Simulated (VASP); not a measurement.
# LaReN3 (P4/mmm) in VASP: a series of runs, part 2 of 2

VASP 6.6.1. The steps go on from the part before.

### Step 5. Single point, r2SCAN

This run uses another cell than the first one, of 12.62 Å³/atom.

Input file POSCAR:

```
LaReN3
1.0
    3.9944417179      0.0000000000      0.0000000000
    0.0000000000      3.9944417179      0.0000000000
    0.0000000000      0.0000000000      3.9548927900
La Re N
1 1 3
Direct
    0.0000000000      0.0000000000      0.0000000000
    0.5000000000      0.5000000000      0.5000000000
    0.0000000000      0.5000000000      0.5000000000
    0.5000000000      0.0000000000      0.5000000000
    0.5000000000      0.5000000000      0.0000000000
```

Input file INCAR.step1:

```
SYSTEM = LaReN3
ALGO = Normal
EDIFF = 1E-4
ENCUT = 520
GGA = PE
ISMEAR = -1
LASPH = .TRUE.
LCHARG = .FALSE.
LREAL = .FALSE.
LWAVE = .TRUE.
NBANDS = 24
NELM = 80
PREC = Accurate
SIGMA = 0.1
```

Input file INCAR.step2:

```
SYSTEM = LaReN3
ALGO = Normal
EDIFF = 1E-6
ENCUT = 520
ISIF = 2
ISMEAR = -1
ISTART = 1
LASPH = .TRUE.
LCHARG = .FALSE.
LMIXTAU = .TRUE.
LREAL = .FALSE.
LWAVE = .FALSE.
METAGGA = R2SCAN
NBANDS = 24
NELM = 80
PREC = Accurate
SIGMA = 0.1
```

Input file KPOINTS:

```
k-points
0
G
  9 9 9
  0 0 0
```

Potentials or basis: VASP PAW PBE potentials, release 64 (La, Re, N).

Started as:

```bash
$ cat potpaw_PBE.64/La/POTCAR potpaw_PBE.64/Re/POTCAR potpaw_PBE.64/N/POTCAR > POTCAR
$ cp INCAR.step1 INCAR
$ mpirun -np 1 vasp_std > vasp.out
$ cp INCAR.step2 INCAR
$ mpirun -np 1 vasp_std > vasp.out
```

OUTCAR:

```text
SYSTEM = LaReN3
   EDIFF = 1E-6
   ENCUT = 520
   ISIF = 2
   ISMEAR = -1
   ISTART = 1
   LASPH = .TRUE.
   LREAL = .FALSE.
   METAGGA = R2SCAN
   NELM = 80
   PREC = Accurate

 ion  position               nearest neighbor table
   1  0.000  0.000  0.000-   2 3.45   2 3.45   2 3.45   2 3.45   2 3.45   2 3.45   2 3.45   2 3.45

   2  0.500  0.500  0.500-   5 1.98   5 1.98   3 2.00   4 2.00   4 2.00   3 2.00   1 3.45   1 3.45
                             1 3.45   1 3.45   1 3.45   1 3.45   1 3.45   1 3.45
   3  0.000  0.500  0.500-   2 2.00   2 2.00
   4  0.500  0.000  0.500-   2 2.00   2 2.00
   5  0.500  0.500  0.000-   2 1.98   2 1.98

  LATTYP: Found a simple tetragonal cell.
 ALAT       =     3.9944417179
 C/A-ratio  =     0.9900990099

  Lattice vectors:

 A1 = (   3.9944417179,   0.0000000000,   0.0000000000)
 A2 = (   0.0000000000,   3.9944417179,   0.0000000000)
 A3 = (   0.0000000000,   0.0000000000,   3.9548927900)

Analysis of symmetry for initial positions (statically):
=====================================================================
 Subroutine PRICEL returns:
 Original cell was already a primitive cell.

 Routine SETGRP: Setting up the symmetry group for a
 simple tetragonal supercell.

 Subroutine GETGRP returns: Found 16 space group operations
 (whereof 16 operations were pure point group operations)
 out of a pool of 16 trial point group operations.

The static configuration has the point symmetry D_4h.

Analysis of symmetry for dynamics (positions and initial velocities):
=====================================================================
 Subroutine PRICEL returns:
 Original cell was already a primitive cell.

 Routine SETGRP: Setting up the symmetry group for a
 simple tetragonal supercell.

[... 126 lines left out ...]
   EFERMI_NEDOS =   21; number of points for ismear=-14 and -15
   IALGO  =     38    algorithm
   IMIX   =      4    mixing-type and parameters
     AMIX     =   0.40;   BMIX     =  1.00
     AMIX_MAG =   1.60;   BMIX_MAG =  1.00
  volume/ion in A,a.u.               =      12.62        85.17
  Fermi-wavevector in a.u.,A,eV,Ry     =   1.318957  2.492467 23.669329  1.739647
  Thomas-Fermi vector in A             =   2.448889
   LORBIT       =      0    0 simple, 1 ext, 2 COOP (PROOUT), +10 PAW based schemes
   METAGGA = R2SCAN    functional components
   LHFCALC =     F    Hartree Fock is set to
   AEXX    =    0.0000 exact exchange contribution
   IVDW    =     0    specifies the selected vdW correction
   LEPSILON=     F    determine dielectric tensor
   LRPA    =     F    only Hartree local field effects (RPA)
 non-spin polarized calculation
  energy-cutoff  :      520.00
  volume of cell :       63.10
 maximum number of plane-waves:      1743
 NGX is ok and might be reduce to    30
   NGX = 15   NGY = 15   NGZ = 15

 number of electron      32.9999991 magnetization

 Free energy of the ion-electron system (eV)
  ---------------------------------------------------
  ext. energy  EPLUGINS =         0.00000000
  ---------------------------------------------------
  free energy    TOTEN  =      -114.11235237 eV

  energy without entropy =     -114.05382745  energy(sigma->0) =     -114.08308991

 E-fermi :   8.8610     XC(G=0): -12.7021

 val. band max:        8.8605080418   @ k =   0.2222   0.0000   0.4444
 cond. band min:       8.8677925944   @ k =   0.2222   0.2222   0.0000
 fundamental gap:      0.0072845526
 Fermi energy:         8.8609779993

 k-point     1 :       0.0000    0.0000    0.0000
  band No.  band energies     occupation
      1     -24.6948      2.00000
      2      -8.2955      2.00000
      3      -7.8946      2.00000
      4      -7.8946      2.00000
      5      -7.8711      2.00000
      6      -6.8594      2.00000
[... 637 lines left out ...]
     23      11.9966      0.00000
     24      12.0321      0.00000

 [... further k-points ...]

------------------------ aborting loop because EDIFF is reached ----------------------------------------

  FORCE on cell =-STRESS in cart. coord.  units (eV):
  Direction    XX          YY          ZZ          XY          YZ          ZX
  --------------------------------------------------------------------------------------
  -------------------------------------------------------------------------------------
  Total       -2.3512706     -2.3512706     -1.5383412     -0.0000000     -0.0000000      0.0000000
  in kB      -59.6988975    -59.6988975    -39.0585708     -0.0000000     -0.0000000      0.0000000
  external PRESSURE =     -52.8187886 kB  Pullay stress =       0.0000000 kB

 VOLUME and BASIS-vectors are now :
 -----------------------------------------------------------------------------
  energy-cutoff  :      520.00
  volume of cell :       63.10
      direct lattice vectors                 reciprocal lattice vectors
     3.994441718  0.000000000  0.000000000     0.250347876  0.000000000  0.000000000
     0.000000000  3.994441718  0.000000000     0.000000000  0.250347876  0.000000000
     0.000000000  0.000000000  3.954892790     0.000000000  0.000000000  0.252851355

 POSITION                                       TOTAL-FORCE (eV/Angst)
 -----------------------------------------------------------------------------------
      0.00000      0.00000      0.00000         0.000000      0.000000      0.000000
      1.99722      1.99722      1.97745         0.000000      0.000000      0.000000
      0.00000      1.99722      1.97745         0.000000      0.000000      0.000000
      1.99722      0.00000      1.97745         0.000000      0.000000      0.000000
      1.99722      1.99722      0.00000         0.000000      0.000000      0.000000
 -----------------------------------------------------------------------------------
    total drift:                                0.000000      0.000000      0.000000

  FREE ENERGIE OF THE ION-ELECTRON SYSTEM (eV)
  ---------------------------------------------------
  free  energy   TOTEN  =      -114.1123523716 eV

  energy  without entropy=     -114.0538274491  energy(sigma->0) =     -114.08308991
```

It took 12 min on 1 thread of AMD EPYC 7R43 (Zen 3), shared host; peak memory 0.25 GiB.

What came out:

```yaml
Free_energy: -114.1124 eV
Pressure: -5.3 GPa
Band_gap_on_the_k_mesh: zero (an odd number of electrons rules out a gap without spin polarisation)
```

Stress tensor (GPa, compression positive):
```
-5.97  0.00  0.00
 0.00 -5.97  0.00
 0.00  0.00 -3.91
```

Levels at points of the mesh, in eV from the Fermi level:
| k point | band 14 | band 15 | band 16 | band 17 | band 18 | band 19 |
| --- | --- | --- | --- | --- | --- | --- |
| (0.00, 0.00, 0.00) | -2.40 | -2.40 | -2.36 | -0.80 | -0.80 | -0.80 |

Caveat: the cell stands under tension; the PAW data sets were made with another functional, which shifts forces and pressure a little; spin-orbit coupling is left out, which moves the levels of the heavy elements; an odd number of electrons without spin polarisation forces a metal; a magnetic or distorted state may lie lower.

### Step 6. The runs side by side

```tsv
cell	gap on the mesh (eV)	pressure (GPa)
a = 3.915, b = 3.915, c = 3.955 Å, 5 atoms	none	5.4
a = 3.935, b = 3.935, c = 3.955 Å, 5 atoms	none	2.6
a = 3.975, b = 3.975, c = 3.955 Å, 5 atoms	none	-2.8
a = 3.994, b = 3.994, c = 3.955 Å, 5 atoms	none	-5.3
```

Alike in all rows: task single point; level r2SCAN; potentials or basis VASP PAW PBE potentials, release 64 (La, Re, N); no spin polarisation; k mesh 9 × 9 × 9; cutoff (eV) 520; smearing fermi-dirac 0.1 eV.

Caveats: the PAW data sets were made with another functional, which shifts forces and pressure a little; spin-orbit coupling is left out, which moves the levels of the heavy elements; an odd number of electrons without spin polarisation forces a metal; a magnetic or distorted state may lie lower; the cell stands under pressure (at least some runs); the cell stands under tension (at least some runs).

Absolute energies hang on the potentials; compare differences alone.
